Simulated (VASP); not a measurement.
# YS (ae) (Fm-3m) in VASP: notebook

Runs on YS (ae). Level: PBEsol. Tasks: single point, relaxation of cell and atoms.

Everything below comes from runs of VASP 6.6.1. Logs are shortened: lines on timing, memory, paths and dates and some standing lists are left out, and cuts for length are marked.

## Step 1: Starting point

The structure is cubic, space group Fm-3m (No. 225). Conventional cell: a = 5.460 Å, b = 5.460 Å, c = 5.460 Å, α = 90.00°, β = 90.00°, γ = 90.00°. Around Y (site symmetry m-3m) lie 6 S at 2.73 Å. S (site symmetry m-3m) is surrounded by 6 Y at 2.73 Å.

## Step 2: Single point, PBEsol

INCAR

```
SYSTEM = YS
PREC = Accurate ; ENCUT = 520
EDIFF = 1E-7 ; ISMEAR = 0
SIGMA = 0.1 ; LREAL = .False.
LASPH = .True. ; NELM = 100
ALGO = Normal ; ISIF = 2
LWAVE = .False. ; LCHARG = .False.
GGA = PS ; NBANDS = 16
```

KPOINTS

```
regular mesh
0
Gamma
  14 14 14
  0 0 0
```

POSCAR

```
YS
1.0
    0.0000000000      2.7301135231      2.7301135231
    2.7301135231      0.0000000000      2.7301135231
    2.7301135231      2.7301135231      0.0000000000
Y S
1 1
Direct
    0.5000000000      0.5000000000      0.5000000000
    0.0000000000      0.0000000000      0.0000000000
```

Potentials or basis: VASP PAW PBE potentials, release 64 (Y_sv, S).

Launch:

```
cat potpaw_PBE.64/Y_sv/POTCAR potpaw_PBE.64/S/POTCAR > POTCAR
mpirun -np 1 vasp_std > vasp.out
```

OUTCAR:

```text
SYSTEM = YS
   PREC = Accurate
   ENCUT = 520
   EDIFF = 1E-7
   ISMEAR = 0
   LREAL = .False.
   LASPH = .True.
   NELM = 100
   ISIF = 2
   GGA = PS

 ion  position               nearest neighbor table
   1  0.500  0.500  0.500-   2 2.73   2 2.73   2 2.73   2 2.73   2 2.73   2 2.73
   2  0.000  0.000  0.000-   1 2.73   1 2.73   1 2.73   1 2.73   1 2.73   1 2.73

  LATTYP: Found a face centered cubic cell.
 ALAT       =     5.4602270462

  Lattice vectors:

 A1 = (   0.0000000000,   2.7301135231,   2.7301135231)
 A2 = (   2.7301135231,   0.0000000000,   2.7301135231)
 A3 = (   2.7301135231,   2.7301135231,   0.0000000000)

Analysis of symmetry for initial positions (statically):
=====================================================================
 Subroutine PRICEL returns:
 Original cell was already a primitive cell.

 Routine SETGRP: Setting up the symmetry group for a
 face centered cubic supercell.

 Subroutine GETGRP returns: Found 48 space group operations
 (whereof 48 operations were pure point group operations)
 out of a pool of 48 trial point group operations.

The static configuration has the point symmetry O_h .

Analysis of symmetry for dynamics (positions and initial velocities):
=====================================================================
 Subroutine PRICEL returns:
 Original cell was already a primitive cell.

 Routine SETGRP: Setting up the symmetry group for a
 face centered cubic supercell.

 Subroutine GETGRP returns: Found 48 space group operations
 (whereof 48 operations were pure point group operations)
 out of a pool of 48 trial point group operations.

The dynamic configuration has the point symmetry O_h .

 Subroutine INISYM returns: Found 48 space group operations
 (whereof 48 operations are pure point group operations),
 and found     1 'primitive' translations

----------------------------------------------------------------------------------------

                                     Primitive cell

  volume of cell :      40.6979

  direct lattice vectors                    reciprocal lattice vectors
     0.000000000  2.730113523  2.730113523    -0.183142567  0.183142567  0.183142567
     2.730113523  0.000000000  2.730113523     0.183142567 -0.183142567  0.183142567
     2.730113523  2.730113523  0.000000000     0.183142567  0.183142567 -0.183142567

  length of vectors
     3.860963571  3.860963571  3.860963571     0.317212232  0.317212232  0.317212232

  position of ions in fractional coordinates (direct lattice)
     0.500000000  0.500000000  0.500000000
     0.000000000  0.000000000  0.000000000

  ion indices of the primitive-cell ions
[... 79 lines left out ...]
   IBRION =     -1    ionic relax: 0-MD 1-quasi-New 2-CG
   NFREE  =      0    steps in history (QN), initial steepest desc. (CG)
   ISIF   =      2    stress and relaxation
   ISYM   =      2    0-nonsym 1-usesym 2-fastsym
   POTIM  = 0.5000    time-step for ionic-motion
   TEBEG  =    0.0;   TEEND  =   0.0 temperature during run
   PSTRESS=    0.0 pullay stress
   NELECT =      17.0000    total number of electrons
   NUPDOWN=      -1.0000    fix difference up-down
   EMIN   =  10.00;   EMAX   =-10.00  energy-range for DOS
   EFERMI =   0.00;   METHOD = LEGACY
   ISMEAR =     0;   SIGMA  =   0.10  broadening in eV -4-tet -1-fermi 0-gaus
   EFERMI_NEDOS =   21; number of points for ismear=-14 and -15
   IALGO  =     38    algorithm
   IMIX   =      4    mixing-type and parameters
     AMIX     =   0.40;   BMIX     =  1.00
     AMIX_MAG =   1.60;   BMIX_MAG =  1.00
  volume/ion in A,a.u.               =      20.35       137.32
  Fermi-wavevector in a.u.,A,eV,Ry     =   1.223772  2.312593 20.376321  1.497617
  Thomas-Fermi vector in A             =   2.358871
   LORBIT       =      0    0 simple, 1 ext, 2 COOP (PROOUT), +10 PAW based schemes
   GGA     = PS    functional components
   LHFCALC =     F    Hartree Fock is set to
   AEXX    =    0.0000 exact exchange contribution
   IVDW    =     0    specifies the selected vdW correction
   LEPSILON=     F    determine dielectric tensor
   LRPA    =     F    only Hartree local field effects (RPA)
 non-spin polarized calculation
 Gauss-broadening in eV      SIGMA  =   0.10
  energy-cutoff  :      520.00
  volume of cell :       40.70
 maximum number of plane-waves:      1113
 NGX is ok and might be reduce to    30
   NGX = 15   NGY = 15   NGZ = 15

 number of electron      17.0000000 magnetization

 Free energy of the ion-electron system (eV)
  ---------------------------------------------------
  ext. energy  EPLUGINS =         0.00000000
  ---------------------------------------------------
  free energy    TOTEN  =       -15.47506444 eV

  energy without entropy =      -15.46921597  energy(sigma->0) =      -15.47214021

 E-fermi :   6.8447     XC(G=0): -10.7528

 val. band max:        6.8280153665   @ k =   0.5000   0.2143   0.0000
 cond. band min:       6.8461951651   @ k =   0.1429   0.0000   0.0000
 fundamental gap:      0.0181797986
 Fermi energy:         6.8446709068

 k-point     1 :       0.0000    0.0000    0.0000
  band No.  band energies     occupation
      1     -36.3525      2.00000
      2     -16.3122      2.00000
      3     -16.3122      2.00000
      4     -16.3122      2.00000
      5      -8.2920      2.00000
      6       3.4657      2.00000
[... 433 lines left out ...]
      3     -16.3603      2.00000
      4     -16.3526      2.00000
      5      -7.6314      2.00000
      6       1.0086      2.00000
[... 8 lines left out ...]
     15      15.2631      0.00000
     16      16.0357      0.00000

 [... further k-points ...]

------------------------ aborting loop because EDIFF is reached ----------------------------------------

  FORCE on cell =-STRESS in cart. coord.  units (eV):
  Direction    XX          YY          ZZ          XY          YZ          ZX
  --------------------------------------------------------------------------------------
  -------------------------------------------------------------------------------------
  Total       -0.0167291     -0.0167291     -0.0167291     -0.0000000     -0.0000000      0.0000000
  in kB       -0.6585857     -0.6585857     -0.6585857     -0.0000000     -0.0000000      0.0000000
  external PRESSURE =      -0.6585857 kB  Pullay stress =       0.0000000 kB

 VOLUME and BASIS-vectors are now :
 -----------------------------------------------------------------------------
  energy-cutoff  :      520.00
  volume of cell :       40.70
      direct lattice vectors                 reciprocal lattice vectors
     0.000000000  2.730113523  2.730113523    -0.183142567  0.183142567  0.183142567
     2.730113523  0.000000000  2.730113523     0.183142567 -0.183142567  0.183142567
     2.730113523  2.730113523  0.000000000     0.183142567  0.183142567 -0.183142567

 POSITION                                       TOTAL-FORCE (eV/Angst)
 -----------------------------------------------------------------------------------
      2.73011      2.73011      2.73011         0.000000      0.000000     -0.000000
      0.00000      0.00000      0.00000         0.000000     -0.000000      0.000000
 -----------------------------------------------------------------------------------
    total drift:                                0.000000     -0.000000      0.000000

  FREE ENERGIE OF THE ION-ELECTRON SYSTEM (eV)
  ---------------------------------------------------
  free  energy   TOTEN  =       -15.4750644395 eV

  energy  without entropy=      -15.4692159712  energy(sigma->0) =      -15.47214021
```

OSZICAR:

```text
N       E                     dE             d eps       ncg     rms          rms(c)
DAV:   1     0.587324418902E+02    0.58732E+02   -0.77956E+03  3336   0.959E+02
DAV:   2    -0.123678368571E+02   -0.71100E+02   -0.66666E+02  4528   0.213E+02
DAV:   3    -0.161355496851E+02   -0.37677E+01   -0.37403E+01  5232   0.367E+01
DAV:   4    -0.162233911956E+02   -0.87842E-01   -0.87816E-01  4000   0.501E+00
DAV:   5    -0.162249743447E+02   -0.15831E-02   -0.15831E-02  4792   0.567E-01    0.277E+01
DAV:   6    -0.155395630416E+02    0.68541E+00   -0.91378E-01  3992   0.617E+00    0.201E+01
DAV:   7    -0.154884598877E+02    0.51103E-01   -0.41559E-01  5000   0.412E+00    0.599E+00
DAV:   8    -0.154758918538E+02    0.12568E-01   -0.86452E-02  3968   0.187E+00    0.511E-01
DAV:   9    -0.154751455019E+02    0.74635E-03   -0.63015E-03  3856   0.533E-01    0.208E-01
DAV:  10    -0.154750671845E+02    0.78317E-04   -0.30729E-04  4248   0.147E-01    0.140E-01
DAV:  11    -0.154750707672E+02   -0.35827E-05   -0.12846E-04  4304   0.791E-02    0.103E-01
DAV:  12    -0.154750644511E+02    0.63161E-05   -0.25014E-05  4008   0.375E-02    0.298E-02
DAV:  13    -0.154750645392E+02   -0.88075E-07   -0.14578E-06  4176   0.913E-03    0.980E-03
DAV:  14    -0.154750644395E+02    0.99710E-07   -0.46702E-07  4064   0.493E-03
   1 F= -.15475064E+02 E0= -.15472140E+02  d E =-.584847E-02
```

It took 42 s on 1 thread of Intel Xeon Platinum 8488C (Sapphire Rapids), shared host; peak memory 0.23 GiB.

Results:

```yaml
Free_energy: -15.4751 eV
Pressure: -0.1 GPa
Band_gap_on_the_k_mesh: none (metal or under the smearing width)
```

Caveat: the PAW data sets were made with another functional, which shifts forces and pressure a little.

## Step 3: Relaxation of cell and atoms, PBEsol

This run uses another cell than the first one, of 20.59 Å³/atom, 1.012 times its volume.

INCAR

```
SYSTEM = YS
PREC = Accurate
ENCUT = 600
EDIFF = 1E-6
ISMEAR = 0
SIGMA = 0.1
LREAL = .FALSE.
LASPH = .TRUE.
NELM = 100
ALGO = Fast
ISIF = 3
LWAVE = .FALSE.
LCHARG = .FALSE.
GGA = PS
IBRION = 2
NSW = 50
EDIFFG = -0.003
```

KPOINTS

```
regular mesh
0
G
  14 14 14
  0 0 0
```

POSCAR

```
YS
1.0
    0.0000000000      2.7407215783      2.7407215783
    2.7407215783      0.0000000000      2.7407215783
    2.7407215783      2.7407215783      0.0000000000
Y S
1 1
Direct
    0.5000000000      0.5000000000      0.5000000000
    0.0000000000      0.0000000000      0.0000000000
```

Potentials or basis: VASP PAW PBE potentials, release 64 (Y_sv, S).

Launch:

```
cat potpaw_PBE.64/Y_sv/POTCAR potpaw_PBE.64/S/POTCAR > POTCAR
mpirun -np 1 vasp_std > vasp.out
```

It took 1.7 min on 1 thread of Intel Xeon Platinum 8488C (Sapphire Rapids), shared host; peak memory 0.26 GiB.

It converged, with:

- Free energy: -15.4755 eV
- Relaxed volume: 20.34 Å³/atom
- Relaxed cell: a = 3.860 Å, b = 3.860 Å, c = 3.860 Å, α = 60.00°, β = 60.00°, γ = 60.00°
- Space group after relaxing (to 0.05 Å): Fm-3m (No. 225)
- Energy gained by relaxing: 0.9 meV/atom
- Ionic steps: 3
- Pressure after relaxing: 0.0 GPa
- Band gap on the k mesh: none (metal or under the smearing width)

Step by step:
```csv
step,energy change (eV),largest force (eV/Å),pressure (GPa),volume (Å³)
1,0.0000,0.0000,-1.15,41.17
2,-0.0007,0.0000,0.98,40.30
3,-0.0019,0.0000,0.00,40.68
```

Final structure:
```
Y S
1.0
     0.00000    2.72961    2.72961
     2.72961    0.00000    2.72961
     2.72961    2.72961    0.00000
Y S
1 1
Cartesian
  2.7296 2.7296 2.7296
  0.0000 0.0000 0.0000
```

Levels at points of the mesh, in eV from the Fermi level:
```
           k point  band 5  band 6  band 7  band 8  band 9  band 10  band 11  band 12
(0.00, 0.00, 0.00)  -15.14   -3.38   -3.38   -3.38   -0.20    -0.20    -0.20     0.66
(0.50, 0.00, 0.00)  -13.75   -7.19   -5.29   -5.29    2.04     2.78     2.86     2.86
(0.50, 0.50, 0.00)  -14.49   -5.52   -4.09   -4.09   -2.41     1.95     3.29     3.93
```

Caveat: the PAW data sets were made with another functional, which shifts forces and pressure a little.

## Step 4: Single point, PBEsol

This run uses another cell than the first one, of 20.96 Å³/atom, 1.030 times its volume.

INCAR

```
PREC     = Accurate       # precision mode
ENCUT    = 520            # plane-wave cutoff, eV
EDIFF    = 1E-7           # SCF threshold, eV
ISMEAR   = 0              # smearing method
SIGMA    = 0.1            # smearing width, eV
LREAL    = F              # projectors in reciprocal space
LASPH    = T              # aspherical terms in the spheres
NELM     = 100            # most SCF steps
ALGO     = Fast           # electronic algorithm
ISIF     = 2              # what is computed and relaxed
LWAVE    = F              # write WAVECAR
LCHARG   = F              # write CHGCAR
GGA      = PS             # functional
NBANDS   = 16             # bands
```

KPOINTS

```
Automatic mesh
0
Gamma
  14 14 14
```

POSCAR

```
YS
1.0
    0.0000000000      2.7571461081      2.7571461081
    2.7571461081      0.0000000000      2.7571461081
    2.7571461081      2.7571461081      0.0000000000
Y S
1 1
Direct
    0.5000000000      0.5000000000      0.5000000000
    0.0000000000      0.0000000000      0.0000000000
```

Launch:

```
cat potpaw_PBE.64/Y_sv/POTCAR potpaw_PBE.64/S/POTCAR > POTCAR
mpirun -np 1 vasp_std > vasp.out
```

It took 66 s on 1 thread of Intel Xeon Platinum 8488C (Sapphire Rapids), shared host; peak memory 0.23 GiB.

It converged, with:

- Free energy: -15.4637 eV
- Pressure: -2.9 GPa
- Band gap on the k mesh: none (metal or under the smearing width)

Levels at points of the mesh, in eV from the Fermi level:
```tsv
k point	band 7	band 8	band 9	band 10	band 11	band 12
(0.00, 0.00, 0.00)	-3.40	-3.40	-0.18	-0.18	-0.18	0.65
(0.50, 0.00, 0.00)	-5.22	-5.22	1.97	2.64	2.74	2.74
(0.50, 0.50, 0.00)	-4.10	-4.10	-2.32	1.88	3.08	3.76
```

Caveat: the PAW data sets were made with another functional, which shifts forces and pressure a little.

## Step 5: Summary

```csv
task,cell,cutoff (eV),gap on the mesh (eV),pressure (GPa)
single point,"Fm-3m, 20.35 Å³/atom",520,none,-0.1
relaxation of cell and atoms,relaxed,600,none,0.0
single point,"Fm-3m, 20.96 Å³/atom",520,none,-2.9
```

Alike in all rows: level PBEsol; potentials or basis VASP PAW PBE potentials, release 64 (Y_sv, S); no spin polarisation; k mesh 14 × 14 × 14; smearing gaussian 0.1 eV.

Caveats: the PAW data sets were made with another functional, which shifts forces and pressure a little.

Absolute energies hang on the potentials; compare differences alone.
